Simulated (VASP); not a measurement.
# LaAlH6 (R-3m) in VASP: a series of runs

The runs below take LaAlH6 through single point, with PBEsol.

All numbers are computed with VASP 6.6.1; they aren't measurements. Logs are shortened: lines on timing, memory, paths and dates and some standing lists are left out, and cuts for length are marked.

## 1. The cell of the first run

Symmetry: R-3m, No. 166, trigonal system. Conventional cell: a = 6.538 Å, b = 6.538 Å, c = 6.312 Å, α = 90.00°, β = 90.00°, γ = 120.00°. Within 2.3 Å of Al (site symmetry -3m) lie 6 H at 1.73 Å. H (site symmetry m) has 1 Al at 1.73 Å and 7 H at 2.30 to 2.57 Å and 2 La at 2.45 Å within 2.6 Å. La (site symmetry -3m) has 12 H at 2.45 Å and 2 Al at 3.16 Å within 3.2 Å.

## 2. Single point, PBEsol

INCAR

```
  PREC = Accurate
  ENCUT = 500
  EDIFF = 1E-6
  ISMEAR = 0
  SIGMA = 0.1
  LREAL = False
  LASPH = True
  NELM = 200
  ALGO = Normal
  ISIF = 2
  LWAVE = False
  LCHARG = False
  GGA = PS
  NBANDS = 20
  GGA_COMPAT = False
  LMAXMIX = 6
```

KPOINTS

```
Automatic mesh
0
Gamma
  6 6 6
```

POSCAR

```
LaAlH6
1.0
    3.2688251400      1.8872570700      2.1040979900
   -3.2688251400      1.8872570700      2.1040979900
    0.0000000000     -3.7745141500      2.1040979900
Al H La
1 6 1
Direct
    0.0000000000      0.0000000000      0.0000000000
    0.9399501200      0.2918228700      0.2918228700
    0.2918228700      0.9399501200      0.2918228700
    0.2918228700      0.2918228700      0.9399501200
    0.0600498800      0.7081771300      0.7081771300
    0.7081771300      0.0600498800      0.7081771300
    0.7081771300      0.7081771300      0.0600498800
    0.5000000000      0.5000000000      0.5000000000
```

Potentials or basis: VASP PAW PBE potentials, release 64 (Al, H, La).

Run with:

```
> cat potpaw_PBE.64/Al/POTCAR potpaw_PBE.64/H/POTCAR potpaw_PBE.64/La/POTCAR > POTCAR
> mpirun -np 1 vasp_std > vasp.out
```

OUTCAR:

```text
PREC = Accurate
   ENCUT = 500
   EDIFF = 1E-6
   ISMEAR = 0
   LREAL = False
   LASPH = True
   NELM = 200
   ISIF = 2
   GGA = PS

 ion  position               nearest neighbor table
   1  0.000  0.000  0.000-   4 1.73   7 1.73   2 1.73   5 1.73   6 1.73   3 1.73   8 3.16   8 3.16

   2  0.940  0.292  0.292-   1 1.73
   3  0.292  0.940  0.292-   1 1.73
   4  0.292  0.292  0.940-   1 1.73
   5  0.060  0.708  0.708-   1 1.73
   6  0.708  0.060  0.708-   1 1.73
   7  0.708  0.708  0.060-   1 1.73
   8  0.500  0.500  0.500-   1 3.16   1 3.16

  LATTYP: Found a trigonal (rhomboedric) cell.
 ALAT       =     4.3213638380
 COS(alpha) =    -0.1443838167

  Lattice vectors:

 A1 = (   3.2688251400,   1.8872570700,   2.1040979900)
 A2 = (  -3.2688251400,   1.8872570700,   2.1040979900)
 A3 = (   0.0000000000,  -3.7745141500,   2.1040979900)

Analysis of symmetry for initial positions (statically):
=====================================================================
 Subroutine PRICEL returns:
 Original cell was already a primitive cell.

 Routine SETGRP: Setting up the symmetry group for a
 trigonal (rhombohedral) supercell.

 Subroutine GETGRP returns: Found 12 space group operations
 (whereof 12 operations were pure point group operations)
 out of a pool of 12 trial point group operations.

The static configuration has the point symmetry D_3d.

Analysis of symmetry for dynamics (positions and initial velocities):
=====================================================================
 Subroutine PRICEL returns:
 Original cell was already a primitive cell.

 Routine SETGRP: Setting up the symmetry group for a
 trigonal (rhombohedral) supercell.

 Subroutine GETGRP returns: Found 12 space group operations
 (whereof 12 operations were pure point group operations)
 out of a pool of 12 trial point group operations.

The dynamic configuration has the point symmetry D_3d.

 Subroutine INISYM returns: Found 12 space group operations
 (whereof 12 operations are pure point group operations),
 and found     1 'primitive' translations

----------------------------------------------------------------------------------------

                                     Primitive cell

  volume of cell :      77.8825

  direct lattice vectors                    reciprocal lattice vectors
     3.268825140  1.887257070  2.104097990     0.152960155  0.088311587  0.158421012
    -3.268825140  1.887257070  2.104097990    -0.152960155  0.088311587  0.158421012
     0.000000000 -3.774514150  2.104097990     0.000000000 -0.176623173  0.158421012

  length of vectors
     4.321363835  4.321363835  4.321363838     0.237261380  0.237261380  0.237261380

  position of ions in fractional coordinates (direct lattice)
     0.000000000  0.000000000  0.000000000
     0.939950120  0.291822870  0.291822870
     0.291822870  0.939950120  0.291822870
     0.291822870  0.291822870  0.939950120
     0.060049880  0.708177130  0.708177130
     0.708177130  0.060049880  0.708177130
     0.708177130  0.708177130  0.060049880
     0.500000000  0.500000000  0.500000000

  ion indices of the primitive-cell ions
   primitive index   ion index
                 1           1
                 2           2
                 3           3
                 4           4
                 5           5
                 6           6
                 7           7
                 8           8

----------------------------------------------------------------------------------------

 KPOINTS: Automatic mesh

Automatic generation of k-mesh.
 Grid dimensions read from file:
 generate k-points for:    6    6    6

 Generating k-lattice:

  Cartesian coordinates                     Fractional coordinates (reciprocal lattice)
     0.025493359  0.014718598  0.026403502     0.166666667 -0.000000000  0.000000000
    -0.025493359  0.014718598  0.026403502    -0.000000000  0.166666667  0.000000000
     0.000000000 -0.029437196  0.026403502     0.000000000  0.000000000  0.166666667

  Length of vectors
     0.039543563  0.039543563  0.039543563

  Shift w.r.t. Gamma in fractional coordinates (k-lattice)
     0.000000000  0.000000000  0.000000000

 Subroutine IBZKPT returns following result:
 ===========================================

 Found     32 irreducible k-points:

 Following reciprocal coordinates:
            Coordinates               Weight
  0.000000  0.000000  0.000000      1.000000
  0.166667 -0.000000  0.000000      6.000000
  0.333333  0.000000  0.000000      6.000000
  0.500000  0.000000  0.000000      3.000000
  0.166667  0.166667  0.000000      6.000000
  0.333333  0.166667  0.000000     12.000000
[... 16 lines left out ...]
  0.500000  0.500000  0.166667      6.000000
 -0.333333  0.500000  0.166667     12.000000
 [... further k-points ...]
   k-points           NKPTS =     32   k-points in BZ     NKDIM =     32   number of bands    NBANDS=     20
   number of dos      NEDOS =    301   number of ions     NIONS =      8
   total plane-waves  NPLWV =  32768
   dimension x,y,z NGX =    32 NGY =   32 NGZ =   32
   dimension x,y,z NGXF=    64 NGYF=   64 NGZF=   64
   ions per type =               1   6   1
   NGX,Y,Z   is equivalent  to a cutoff of  12.31, 12.31, 12.31 a.u.
   NGXF,Y,Z  is equivalent  to a cutoff of  24.62, 24.62, 24.62 a.u.
 SYSTEM =  unknown system
   PREC   = accura    normal or accurate (medium, high low for compatibility)
   ISTART =      0    job   : 0-new  1-cont  2-samecut
   ICHARG =      2    charge: 1-file 2-atom 10-const
   ISPIN  =      1    spin polarized calculation?
   LNONCOLLINEAR =      F non collinear calculations
   LSORBIT =      F    spin-orbit coupling
   LASPH  =      T    aspherical Exc in radial PAW
   ENCUT  =  500.0 eV  36.75 Ry    6.06 a.u.   7.88  7.88  7.88*2*pi/ulx,y,z
   NELM   =    200;   NELMIN=  2; NELMDL= -5     # of ELM steps
   EDIFF  = 0.1E-05   stopping-criterion for ELM
   LREAL  =      F    real-space projection
[... 7 lines left out ...]
   TEBEG  =    0.0;   TEEND  =   0.0 temperature during run
   PSTRESS=    0.0 pullay stress
   NELECT =      20.0000    total number of electrons
   NUPDOWN=      -1.0000    fix difference up-down
   EMIN   =  10.00;   EMAX   =-10.00  energy-range for DOS
   EFERMI =   0.00;   METHOD = LEGACY
   ISMEAR =     0;   SIGMA  =   0.10  broadening in eV -4-tet -1-fermi 0-gaus
   EFERMI_NEDOS =   21; number of points for ismear=-14 and -15
   IALGO  =     38    algorithm
   IMIX   =      4    mixing-type and parameters
     AMIX     =   0.40;   BMIX     =  1.00
     AMIX_MAG =   1.60;   BMIX_MAG =  1.00
  volume/ion in A,a.u.               =       9.74        65.70
  Fermi-wavevector in a.u.,A,eV,Ry     =   1.040570  1.966393 14.732211  1.082787
  Thomas-Fermi vector in A             =   2.175152
   LORBIT       =      0    0 simple, 1 ext, 2 COOP (PROOUT), +10 PAW based schemes
   GGA     = PS    functional components
   LHFCALC =     F    Hartree Fock is set to
   AEXX    =    0.0000 exact exchange contribution
   IVDW    =     0    specifies the selected vdW correction
   LEPSILON=     F    determine dielectric tensor
   LRPA    =     F    only Hartree local field effects (RPA)
 non-spin polarized calculation
 Gauss-broadening in eV      SIGMA  =   0.10
  energy-cutoff  :      500.00
  volume of cell :       77.88
 maximum number of plane-waves:      1994
   NGX = 15   NGY = 15   NGZ = 15

 number of electron      19.9999999 magnetization

 Free energy of the ion-electron system (eV)
  ---------------------------------------------------
  ext. energy  EPLUGINS =         0.00000000
  ---------------------------------------------------
  free energy    TOTEN  =       -32.02205538 eV

  energy without entropy =      -32.02205538  energy(sigma->0) =      -32.02205538

 E-fermi :   4.0351     XC(G=0):  -9.5927

 val. band max:        3.5602401726   @ k =   0.5000   0.0000   0.0000
 cond. band min:       5.8458758436   @ k =   0.0000   0.0000   0.0000
 fundamental gap:      2.2856356709
 Fermi energy:         4.0351176895

 k-point     1 :       0.0000    0.0000    0.0000
  band No.  band energies     occupation
      1     -27.5976      2.00000
      2     -11.4357      2.00000
      3     -11.1975      2.00000
      4     -11.1975      2.00000
      5      -4.2014      2.00000
      6       1.3101      2.00000
[... 12 lines left out ...]
     19       7.6174      0.00000
     20       7.6174      0.00000

 k-point     2 :       0.1667   -0.0000    0.0000
  band No.  band energies     occupation
      1     -27.5935      2.00000
      2     -11.4733      2.00000
      3     -11.2531      2.00000
      4     -11.1929      2.00000
      5      -3.9071      2.00000
      6       0.6340      2.00000
[... 12 lines left out ...]
     19       7.7174      0.00000
     20       8.0746      0.00000

 k-point     3 :       0.3333    0.0000    0.0000
  band No.  band energies     occupation
      1     -27.5854      2.00000
      2     -11.6112      2.00000
      3     -11.2891      2.00000
      4     -11.1837      2.00000
      5      -3.1398      2.00000
      6      -0.5529      2.00000
[... 12 lines left out ...]
     19       7.8390      0.00000
     20       9.0643      0.00000

 k-point     4 :       0.5000    0.0000    0.0000
  band No.  band energies     occupation
      1     -27.5814      2.00000
      2     -11.6925      2.00000
      3     -11.2894      2.00000
      4     -11.1790      2.00000
      5      -2.3912      2.00000
      6      -1.4580      2.00000
[... 12 lines left out ...]
     19       7.9075      0.00000
     20       8.5768      0.00000

 k-point     5 :       0.1667    0.1667    0.0000
  band No.  band energies     occupation
      1     -27.5894      2.00000
      2     -11.5079      2.00000
      3     -11.2921      2.00000
      4     -11.2162      2.00000
      5      -3.4988      2.00000
      6       0.2740      2.00000
[... 12 lines left out ...]
     19       7.8456      0.00000
     20       8.1113      0.00000

 k-point     6 :       0.3333    0.1667    0.0000
  band No.  band energies     occupation
      1     -27.5814      2.00000
      2     -11.6089      2.00000
      3     -11.3465      2.00000
      4     -11.2111      2.00000
      5      -2.7600      2.00000
      6      -0.7241      2.00000
[... 12 lines left out ...]
     19       8.1630      0.00000
     20       8.4491      0.00000

 k-point     7 :       0.5000    0.1667    0.0000
  band No.  band energies     occupation
      1     -27.5776      2.00000
      2     -11.6697      2.00000
      3     -11.3464      2.00000
      4     -11.2054      2.00000
      5      -2.5118      2.00000
      6      -1.0942      2.00000
[... 12 lines left out ...]
     19       8.2043      0.00000
     20       8.4899      0.00000
[... 277 lines left out ...]
 k-point    20 :       0.5000    0.3333    0.1667
  band No.  band energies     occupation
      1     -27.5664      2.00000
      2     -11.6018      2.00000
      3     -11.4964      2.00000
      4     -11.2935      2.00000
      5      -2.7069      2.00000
      6      -0.0959      2.00000
[... 12 lines left out ...]
     19       8.5689      0.00000
     20       9.0341      0.00000

 k-point    21 :      -0.3333    0.3333    0.1667
  band No.  band energies     occupation
      1     -27.5704      2.00000
      2     -11.5522      2.00000
      3     -11.4763      2.00000
      4     -11.2975      2.00000
      5      -2.8258      2.00000
      6       0.1326      2.00000
[... 12 lines left out ...]
     19       8.0333      0.00000
     20       9.2573      0.00000

 k-point    22 :      -0.1667    0.3333    0.1667
  band No.  band energies     occupation
      1     -27.5779      2.00000
      2     -11.5829      2.00000
      3     -11.3506      2.00000
      4     -11.2798      2.00000
      5      -2.8651      2.00000
      6      -0.2743      2.00000
[... 12 lines left out ...]
     19       7.8923      0.00000
     20       8.9212      0.00000

 k-point    23 :       0.5000    0.5000    0.1667
  band No.  band energies     occupation
      1     -27.5627      2.00000
      2     -11.5999      2.00000
      3     -11.5570      2.00000
      4     -11.2878      2.00000
      5      -2.5695      2.00000
      6       0.2836      2.00000
[... 12 lines left out ...]
     19       8.3740      0.00000
     20       8.9572      0.00000

 k-point    24 :      -0.3333    0.5000    0.1667
  band No.  band energies     occupation
      1     -27.5665      2.00000
      2     -11.6166      2.00000
      3     -11.4860      2.00000
      4     -11.2920      2.00000
      5      -2.3591      2.00000
      6      -0.3001      2.00000
[... 12 lines left out ...]
     19       7.9678      0.00000
     20       8.9759      0.00000

 [... further k-points ...]
[... 5 lines left out ...]
  --------------------------------------------------------------------------------------
  -------------------------------------------------------------------------------------
  Total       -1.0343637     -1.0343637     -1.0798358      0.0000000      0.0000000      0.0000000
  in kB      -21.2786421    -21.2786421    -22.2140804      0.0000000      0.0000000      0.0000000
  external PRESSURE =     -21.5904549 kB  Pullay stress =       0.0000000 kB

 VOLUME and BASIS-vectors are now :
 -----------------------------------------------------------------------------
  energy-cutoff  :      500.00
  volume of cell :       77.88
      direct lattice vectors                 reciprocal lattice vectors
     3.268825140  1.887257070  2.104097990     0.152960155  0.088311587  0.158421012
    -3.268825140  1.887257070  2.104097990    -0.152960155  0.088311587  0.158421012
     0.000000000 -3.774514150  2.104097990     0.000000000 -0.176623173  0.158421012

 POSITION                                       TOTAL-FORCE (eV/Angst)
 -----------------------------------------------------------------------------------
      0.00000      0.00000      0.00000        -0.000000      0.000000     -0.000000
      2.11861      1.22318      3.20579        -0.129613     -0.074832      0.149699
     -2.11861      1.22318      3.20579         0.129613     -0.074832      0.149699
      0.00000     -2.44637      3.20579         0.000000      0.149664      0.149699
     -2.11861     -1.22318      3.10650         0.129613      0.074832     -0.149699
      2.11861     -1.22318      3.10650        -0.129613      0.074832     -0.149699
      0.00000      2.44637      3.10650         0.000000     -0.149664     -0.149699
      0.00000     -0.00000      3.15615         0.000000      0.000000     -0.000000
 -----------------------------------------------------------------------------------
    total drift:                                0.000000      0.000000     -0.000000

  FREE ENERGIE OF THE ION-ELECTRON SYSTEM (eV)
  ---------------------------------------------------
  free  energy   TOTEN  =       -32.0220553774 eV

  energy  without entropy=      -32.0220553774  energy(sigma->0) =      -32.02205538
```

It took 37 s on 1 thread of Intel Xeon 8481C, shared host; peak memory 0.22 GiB.

Results:

```yaml
Free_energy: -32.0221 eV
Pressure: -2.2 GPa
Largest_force: 0.212 eV/Å
Band_gap_on_the_k_mesh: 2.29 eV (least direct gap 2.91 eV)
```

Forces in eV/Å, atoms in the order of the input:
```
Al   0.000  0.000  0.000
H   -0.130 -0.075  0.150
H    0.130 -0.075  0.150
H    0.000  0.150  0.150
H    0.130  0.075 -0.150
H   -0.130  0.075 -0.150
H    0.000 -0.150 -0.150
La   0.000  0.000  0.000
```

Caveat: the PAW data sets were made with another functional, which shifts forces and pressure a little; spin-orbit coupling is left out, which moves the levels of the heavy elements. A k mesh can miss the band edges.

## 3. Single point, PBEsol

INCAR

```
SYSTEM = LaAlH6
PREC = Accurate
ENCUT = 500
EDIFF = 1E-6
ISMEAR = 0
SIGMA = 0.02
LREAL = .FALSE.
LASPH = .TRUE.
NELM = 200
ALGO = Normal
ISIF = 2
LWAVE = .FALSE.
LCHARG = .TRUE.
GGA = PS
LELF = .TRUE.
LVHAR = .TRUE.
NBANDS = 48
GGA_COMPAT = .FALSE.
LMAXMIX = 6
```

KPOINTS

```
Automatic mesh
0
G
  2 2 2
  0 0 0
```

POSCAR

```
LaAlH6
1.0
    0.0000000000     -0.0000000050      6.2518128107
   -6.4412111074      0.0000000000      0.0000000000
    3.2206055537     -5.5782524502     -0.0000000044
Al H La
3 18 3
Direct
    0.0000000000      1.0000000000      0.0000000000
    0.3333333333      0.3333333333      0.6666666667
    0.6666666667      0.6666666667      0.3333333333
    0.5120230627      0.5713729206      0.7856864603
    0.8453563960      0.9047062540      0.4523531270
    0.1786897294      0.2380395873      0.1190197937
    0.5120230627      0.2143135397      0.7856864603
    0.8453563960      0.5476468730      0.4523531270
    0.1786897294      0.8809802063      0.1190197937
    0.5120230627      0.2143135397      0.4286270794
    0.8453563960      0.5476468730      0.0952937460
    0.1786897294      0.8809802063      0.7619604127
    0.4879769373      0.4286270794      0.2143135397
    0.8213102706      0.7619604127      0.8809802063
    0.1546436040      0.0952937460      0.5476468730
    0.4879769373      0.7856864603      0.2143135397
    0.8213102706      0.1190197937      0.8809802063
    0.1546436040      0.4523531270      0.5476468730
    0.4879769373      0.7856864603      0.5713729206
    0.8213102706      0.1190197937      0.2380395873
    0.1546436040      0.4523531270      0.9047062540
    0.5000000000      0.0000000000      0.0000000000
    0.8333333333      0.3333333333      0.6666666667
    0.1666666667      0.6666666667      0.3333333333
```

Potentials or basis: VASP PAW PBE potentials, release 64 (Al, H, La).

Run with:

```
> cat potpaw_PBE.64/Al/POTCAR potpaw_PBE.64/H/POTCAR potpaw_PBE.64/La/POTCAR > POTCAR
> mpirun -np 1 vasp_std > vasp.out
```

Wall time 95 s (1 thread of Intel Xeon 8481C, shared host); peak memory 0.33 GiB.

It converged, with:

```
Free energy            : -95.9282 eV
Pressure               : 0.0 GPa
Largest force          : 0.008 eV/Å
Band gap on the k mesh : 2.33 eV
```

Forces in eV/Å, atoms in the order of the input:
```
Al   0.000  0.000  0.000
Al   0.000  0.000  0.000
Al   0.000  0.000  0.000
H    0.006  0.004  0.002
H    0.006  0.004  0.002
H    0.006  0.004  0.002
H   -0.006  0.004  0.002
H   -0.006  0.004  0.002
H   -0.006  0.004  0.002
H    0.000 -0.007  0.002
H    0.000 -0.007  0.002
H    0.000 -0.007  0.002
H   -0.006 -0.004 -0.002
H   -0.006 -0.004 -0.002
H   -0.006 -0.004 -0.002
H    0.006 -0.004 -0.002
H    0.006 -0.004 -0.002
H    0.006 -0.004 -0.002
H    0.000  0.007 -0.002
H    0.000  0.007 -0.002
H    0.000  0.007 -0.002
La   0.000  0.000  0.000
La   0.000  0.000  0.000
La   0.000  0.000  0.000
```

Stress tensor (GPa, compression positive):
```
 0.16  0.00  0.00
 0.00  0.16  0.00
 0.00  0.00 -0.23
```

Levels at points of the mesh, in eV from the valence-band top:
| k point | band 28 | band 29 | band 30 | band 31 | band 32 | band 33 |
| --- | --- | --- | --- | --- | --- | --- |
| (0.00, 0.00, 0.00) | -1.25 | -1.25 | -1.25 | 2.33 | 3.36 | 3.36 |
| (0.50, 0.00, 0.00) | -0.35 | -0.35 | -0.35 | 3.01 | 3.01 | 3.27 |
| (0.00, 0.50, 0.00) | -0.68 | -0.61 | -0.61 | 2.38 | 3.23 | 3.23 |
| (0.50, 0.50, 0.00) | -0.89 | -0.35 | 0.00 | 2.68 | 2.68 | 3.07 |

Caveat: the k points lie up to 0.56 Å⁻¹ apart; the PAW data sets were made with another functional, which shifts forces and pressure a little; spin-orbit coupling is left out, which moves the levels of the heavy elements. A k mesh can miss the band edges.
